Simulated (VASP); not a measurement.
# NaHg2 (P1) in VASP: single point with PBEsol

Aim: the single point of NaHg2 with PBEsol.

Everything below comes from runs of VASP 6.6.1. Logs are shortened: lines on timing, memory, paths and dates and some standing lists are left out, and cuts for length are marked.

### 1 The cell of the first run

The typed cell holds 6 atoms: a = 5.029 Å, b = 5.029 Å, c = 6.461 Å, α = 90.00°, β = 90.00°, γ = 120.00°.

### 2 Single point, PBEsol

INCAR

```
PREC = Accurate
ENCUT = 400
EDIFF = 1E-6
ISMEAR = -1
SIGMA = 0.1
LREAL = False
LASPH = True
NELM = 120
ALGO = Normal
ISIF = 2
LWAVE = False
LCHARG = False
GGA = PS
NBANDS = 40
GGA_COMPAT = False
```

KPOINTS

```
regular mesh
0
Gamma
  2 2 2
```

POSCAR

```
NaHg2
1.0
    5.0290000000      0.0000000000      0.0000000000
   -2.5145000000      4.3552417556      0.0000000000
    0.0000000000      0.0000000000      6.4608000000
Na Hg
2 4
Direct
    0.0128304471      0.0346320614     -0.0088608222
    0.0014627790     -0.0180841855      0.4701925458
    0.3384827656      0.6521013435      0.2481387754
    0.6555927718      0.3457725390      0.2399476845
    0.3316654399      0.6774744470      0.7489713348
    0.6653765449      0.3369551181      0.7281183445
```

Potentials or basis: VASP PAW PBE potentials, release 64 (Na_pv, Hg).

Run with:

```sh
cat potpaw_PBE.64/Na_pv/POTCAR potpaw_PBE.64/Hg/POTCAR > POTCAR
mpirun -np 1 vasp_std > vasp.out
```

OUTCAR:

```text
PREC = Accurate
   ENCUT = 400
   EDIFF = 1E-6
   ISMEAR = -1
   LREAL = False
   LASPH = True
   NELM = 120
   ISIF = 2
   GGA = PS

 ion  position               nearest neighbor table
   1  0.013  0.035  0.991-   3 3.16   5 3.21   4 3.23   6 3.30   6 3.31   4 3.33
   2  0.001  0.982  0.470-   4 3.15   4 3.22   3 3.22   3 3.24   3 3.25   6 3.27   5 3.30
   3  0.338  0.652  0.248-   4 2.72   4 2.98   4 3.03   1 3.16   2 3.22   5 3.23   5 3.24   2 3.24
                             2 3.25
   4  0.656  0.346  0.240-   3 2.72   3 2.98   3 3.03   2 3.15   6 3.16   2 3.22   1 3.23   6 3.31
                             1 3.33
   5  0.332  0.677  0.749-   6 2.88   6 2.91   6 2.94   1 3.21   3 3.23   3 3.24   2 3.30
   6  0.665  0.337  0.728-   5 2.88   5 2.91   5 2.94   4 3.16   2 3.27   1 3.30   4 3.31   1 3.31

  LATTYP: Found a hexagonal cell.
 ALAT       =     5.0290000000
 C/A-ratio  =     1.2847086896

  Lattice vectors:

 A1 = (   5.0290000000,   0.0000000000,   0.0000000000)
 A2 = (  -2.5145000000,   4.3552417556,   0.0000000000)
 A3 = (   0.0000000000,   0.0000000000,   6.4608000000)

Analysis of symmetry for initial positions (statically):
=====================================================================
 Subroutine PRICEL returns:
 Original cell was already a primitive cell.

 Routine SETGRP: Setting up the symmetry group for a
 hexagonal supercell.

 Subroutine GETGRP returns: Found  1 space group operations
 (whereof  1 operations were pure point group operations)
 out of a pool of 24 trial point group operations.

The static configuration has the point symmetry C_1 .

Analysis of symmetry for dynamics (positions and initial velocities):
=====================================================================
 Subroutine PRICEL returns:
 Original cell was already a primitive cell.

 Routine SETGRP: Setting up the symmetry group for a
 hexagonal supercell.

 Subroutine GETGRP returns: Found  1 space group operations
 (whereof  1 operations were pure point group operations)
 out of a pool of 24 trial point group operations.

The dynamic configuration has the point symmetry C_1 .

 Subroutine INISYM returns: Found  1 space group operations
 (whereof  1 operations are pure point group operations),
 and found     1 'primitive' translations

----------------------------------------------------------------------------------------

                                     Primitive cell

  volume of cell :     141.5077

  direct lattice vectors                    reciprocal lattice vectors
     5.029000000  0.000000000  0.000000000     0.198846689  0.114804190  0.000000000
    -2.514500000  4.355241756  0.000000000     0.000000000  0.229608379  0.000000000
     0.000000000  0.000000000  6.460800000     0.000000000  0.000000000  0.154779594

  length of vectors
     5.029000000  5.029000000  6.460800000     0.229608379  0.229608379  0.154779594

  position of ions in fractional coordinates (direct lattice)
     0.012830447  0.034632061  0.991139178
     0.001462779  0.981915814  0.470192546
     0.338482766  0.652101344  0.248138775
     0.655592772  0.345772539  0.239947685
     0.331665440  0.677474447  0.748971335
     0.665376545  0.336955118  0.728118344

  ion indices of the primitive-cell ions
   primitive index   ion index
                 1           1
                 2           2
                 3           3
                 4           4
                 5           5
                 6           6

----------------------------------------------------------------------------------------

 KPOINTS: regular mesh

Automatic generation of k-mesh.
 Grid dimensions read from file:
 generate k-points for:    2    2    2

 Generating k-lattice:

  Cartesian coordinates                     Fractional coordinates (reciprocal lattice)
     0.099423345  0.057402095  0.000000000     0.500000000  0.000000000  0.000000000
     0.000000000  0.114804190  0.000000000     0.000000000  0.500000000  0.000000000
     0.000000000  0.000000000  0.077389797     0.000000000  0.000000000  0.500000000

  Length of vectors
     0.114804190  0.114804190  0.077389797

  Shift w.r.t. Gamma in fractional coordinates (k-lattice)
     0.000000000  0.000000000  0.000000000

 Subroutine IBZKPT returns following result:
 ===========================================

 Found      8 irreducible k-points:

 Following reciprocal coordinates:
            Coordinates               Weight
  0.000000  0.000000  0.000000      1.000000
  0.500000 -0.000000  0.000000      1.000000
  0.000000  0.500000  0.000000      1.000000
  0.500000  0.500000  0.000000      1.000000
  0.000000  0.000000  0.500000      1.000000
  0.500000 -0.000000  0.500000      1.000000
  0.000000  0.500000  0.500000      1.000000
  0.500000  0.500000  0.500000      1.000000
   k-points           NKPTS =      8   k-points in BZ     NKDIM =      8   number of bands    NBANDS=     40
   number of dos      NEDOS =    301   number of ions     NIONS =      6
   total plane-waves  NPLWV =  54432
   dimension x,y,z NGX =    36 NGY =   36 NGZ =   42
   dimension x,y,z NGXF=    72 NGYF=   72 NGZF=   84
   ions per type =               2   4
   NGX,Y,Z   is equivalent  to a cutoff of  11.90, 11.90, 10.81 a.u.
   NGXF,Y,Z  is equivalent  to a cutoff of  23.80, 23.80, 21.61 a.u.
 SYSTEM =  unknown system
   PREC   = accura    normal or accurate (medium, high low for compatibility)
   ISTART =      0    job   : 0-new  1-cont  2-samecut
   ICHARG =      2    charge: 1-file 2-atom 10-const
   ISPIN  =      1    spin polarized calculation?
   LNONCOLLINEAR =      F non collinear calculations
   LSORBIT =      F    spin-orbit coupling
   LASPH  =      T    aspherical Exc in radial PAW
   ENCUT  =  400.0 eV  29.40 Ry    5.42 a.u.   8.20  8.20 10.54*2*pi/ulx,y,z
   NELM   =    120;   NELMIN=  2; NELMDL= -5     # of ELM steps
   EDIFF  = 0.1E-05   stopping-criterion for ELM
   LREAL  =      F    real-space projection
   EDIFFG = 0.1E-04   stopping-criterion for IOM
   NSW    =      0    number of steps for IOM
   IBRION =     -1    ionic relax: 0-MD 1-quasi-New 2-CG
   NFREE  =      0    steps in history (QN), initial steepest desc. (CG)
   ISIF   =      2    stress and relaxation
   ISYM   =      2    0-nonsym 1-usesym 2-fastsym
   POTIM  = 0.5000    time-step for ionic-motion
   TEBEG  =    0.0;   TEEND  =   0.0 temperature during run
   PSTRESS=    0.0 pullay stress
   NELECT =      62.0000    total number of electrons
   NUPDOWN=      -1.0000    fix difference up-down
   EMIN   =  10.00;   EMAX   =-10.00  energy-range for DOS
   EFERMI =   0.00;   METHOD = LEGACY
   ISMEAR =    -1;   SIGMA  =   0.10  broadening in eV -4-tet -1-fermi 0-gaus
   EFERMI_NEDOS =   21; number of points for ismear=-14 and -15
   IALGO  =     38    algorithm
   IMIX   =      4    mixing-type and parameters
     AMIX     =   0.40;   BMIX     =  1.00
     AMIX_MAG =   1.60;   BMIX_MAG =  1.00
  volume/ion in A,a.u.               =      23.58       159.16
  Fermi-wavevector in a.u.,A,eV,Ry     =   1.243403  2.349691 21.035309  1.546052
  Thomas-Fermi vector in A             =   2.377716
   LORBIT       =      0    0 simple, 1 ext, 2 COOP (PROOUT), +10 PAW based schemes
   GGA     = PS    functional components
   LHFCALC =     F    Hartree Fock is set to
   AEXX    =    0.0000 exact exchange contribution
   IVDW    =     0    specifies the selected vdW correction
   LEPSILON=     F    determine dielectric tensor
   LRPA    =     F    only Hartree local field effects (RPA)
 non-spin polarized calculation
  energy-cutoff  :      400.00
  volume of cell :      141.51
 maximum number of plane-waves:      2631
 NGX is ok and might be reduce to    36
   NGX = 17   NGY = 17   NGZ = 21

 number of electron      61.9999986 magnetization

 Free energy of the ion-electron system (eV)
  ---------------------------------------------------
  ext. energy  EPLUGINS =         0.00000000
  ---------------------------------------------------
  free energy    TOTEN  =        -5.70519474 eV

  energy without entropy =       -5.57591277  energy(sigma->0) =       -5.64055375

 E-fermi :   2.7889     XC(G=0):  -9.9400

 val. band max:        2.7182485497   @ k =   0.5000  -0.0000   0.5000
 cond. band min:       2.7997092549   @ k =   0.5000   0.5000   0.5000
 fundamental gap:      0.0814607052
 Fermi energy:         2.7889438263

 k-point     1 :       0.0000    0.0000    0.0000
  band No.  band energies     occupation
      1     -22.1688      2.00000
      2     -22.0815      2.00000
      3     -22.0757      2.00000
      4     -22.0609      2.00000
      5     -22.0111      2.00000
      6     -22.0040      2.00000
[... 32 lines left out ...]
     39       6.5278      0.00000
     40       8.5366      0.00000

 k-point     2 :       0.5000   -0.0000    0.0000
  band No.  band energies     occupation
      1     -22.1680      2.00000
      2     -22.0824      2.00000
      3     -22.0762      2.00000
      4     -22.0606      2.00000
      5     -22.0120      2.00000
      6     -22.0046      2.00000
[... 32 lines left out ...]
     39      10.2099      0.00000
     40      10.5917      0.00000

 k-point     3 :       0.0000    0.5000    0.0000
  band No.  band energies     occupation
      1     -22.1680      2.00000
      2     -22.0827      2.00000
      3     -22.0759      2.00000
      4     -22.0606      2.00000
      5     -22.0122      2.00000
      6     -22.0044      2.00000
[... 32 lines left out ...]
     39      10.2284      0.00000
     40      10.6028      0.00000

 k-point     4 :       0.5000    0.5000    0.0000
  band No.  band energies     occupation
      1     -22.1680      2.00000
      2     -22.0817      2.00000
      3     -22.0769      2.00000
      4     -22.0606      2.00000
      5     -22.0113      2.00000
      6     -22.0053      2.00000
[... 32 lines left out ...]
     39       9.9350      0.00000
     40      10.4334      0.00000

 k-point     5 :       0.0000    0.0000    0.5000
  band No.  band energies     occupation
      1     -22.1515      2.00000
      2     -22.0825      2.00000
      3     -22.0776      2.00000
      4     -22.0740      2.00000
      5     -22.0112      2.00000
      6     -22.0042      2.00000
[... 32 lines left out ...]
     39       6.9868      0.00000
     40       7.0928      0.00000

 k-point     6 :       0.5000   -0.0000    0.5000
  band No.  band energies     occupation
      1     -22.1512      2.00000
      2     -22.0831      2.00000
      3     -22.0781      2.00000
      4     -22.0742      2.00000
      5     -22.0122      2.00000
      6     -22.0048      2.00000
[... 32 lines left out ...]
     39      10.9715      0.00000
     40      11.0785      0.00000

 k-point     7 :       0.0000    0.5000    0.5000
  band No.  band energies     occupation
      1     -22.1512      2.00000
      2     -22.0835      2.00000
      3     -22.0777      2.00000
      4     -22.0743      2.00000
      5     -22.0124      2.00000
      6     -22.0046      2.00000
[... 32 lines left out ...]
     39      11.0005      0.00000
     40      11.0726      0.00000

 k-point     8 :       0.5000    0.5000    0.5000
  band No.  band energies     occupation
      1     -22.1513      2.00000
      2     -22.0828      2.00000
      3     -22.0780      2.00000
      4     -22.0747      2.00000
      5     -22.0115      2.00000
      6     -22.0055      2.00000
[... 32 lines left out ...]
     39      10.7450      0.00000
     40      10.9423      0.00000

------------------------ aborting loop because EDIFF is reached ----------------------------------------

  FORCE on cell =-STRESS in cart. coord.  units (eV):
  Direction    XX          YY          ZZ          XY          YZ          ZX
  --------------------------------------------------------------------------------------
  -------------------------------------------------------------------------------------
  Total       -1.2239954     -1.6407567      0.9492258     -0.4462907      0.0356962      0.0378407
  in kB      -13.8583065    -18.5769565     10.7473130     -5.0529873      0.4041587      0.4284400
  external PRESSURE =      -7.2293166 kB  Pullay stress =       0.0000000 kB

 VOLUME and BASIS-vectors are now :
 -----------------------------------------------------------------------------
  energy-cutoff  :      400.00
  volume of cell :      141.51
      direct lattice vectors                 reciprocal lattice vectors
     5.029000000  0.000000000  0.000000000     0.198846689  0.114804190  0.000000000
    -2.514500000  4.355241756  0.000000000     0.000000000  0.229608379  0.000000000
     0.000000000  0.000000000  6.460800000     0.000000000  0.000000000  0.154779594

 POSITION                                       TOTAL-FORCE (eV/Angst)
 -----------------------------------------------------------------------------------
     -0.02256      0.15083      6.40355        -0.022662     -0.172056     -0.117967
     -2.46167      4.27648      3.03782        -0.075623      0.105992      0.234371
      0.06252      2.84006      1.60318        -0.839983      0.626201      0.002992
      2.42753      1.50592      1.55025         0.889387     -0.565817      0.013764
     -0.03556      2.95056      4.83895         0.093367     -0.102717     -0.082789
      2.49890      1.46752      4.70423        -0.044485      0.108396     -0.050370
 -----------------------------------------------------------------------------------
    total drift:                               -0.000505      0.000636      0.000378

  FREE ENERGIE OF THE ION-ELECTRON SYSTEM (eV)
  ---------------------------------------------------
  free  energy   TOTEN  =        -5.7051947384 eV

  energy  without entropy=       -5.5759127676  energy(sigma->0) =       -5.64055375
```

Wall time 25 s (1 thread of Intel Xeon Platinum 8375C at 2.90GHz (Ice Lake), shared host); peak memory 0.22 GiB.

What came out:

```
Free energy            : -5.7052 eV
Pressure               : -0.7 GPa
Largest force          : 1.054 eV/Å
Band gap on the k mesh : zero (bands 31 and 32 overlap by 2.44 eV)
```

Forces on the atoms (eV/Å):
```
Na  -0.023 -0.172 -0.118
Na  -0.076  0.106  0.234
Hg  -0.840  0.626  0.003
Hg   0.889 -0.566  0.014
Hg   0.093 -0.103 -0.083
Hg  -0.044  0.108 -0.050
```

Levels at points of the mesh, in eV from the Fermi level:
```tsv
k point	band 29	band 30	band 31	band 32	band 33	band 34
(0.00, 0.00, 0.00)	-2.66	-0.54	0.63	0.87	2.45	3.08
(0.50, 0.00, 0.00)	-3.39	-2.47	-1.07	-0.89	0.56	0.80
(0.00, 0.50, 0.00)	-3.38	-2.44	-1.09	-0.90	0.56	0.81
(0.50, 0.50, 0.00)	-3.24	-2.67	-1.11	-0.73	0.58	0.69
(0.00, 0.00, 0.50)	0.07	0.15	1.53	1.79	1.89	2.00
(0.50, 0.00, 0.50)	-4.55	-4.42	-0.07	0.01	1.28	1.38
(0.00, 0.50, 0.50)	-4.60	-4.34	-0.08	0.01	1.25	1.40
(0.50, 0.50, 0.50)	-5.00	-4.52	-0.09	0.01	1.37	1.53
```

Caveat: the k points lie up to 0.72 Å⁻¹ apart, too coarse for converged energies and pressures of a metal; the PAW data sets were made with another functional, which shifts forces and pressure a little; spin-orbit coupling is left out, which moves the levels of the heavy elements.
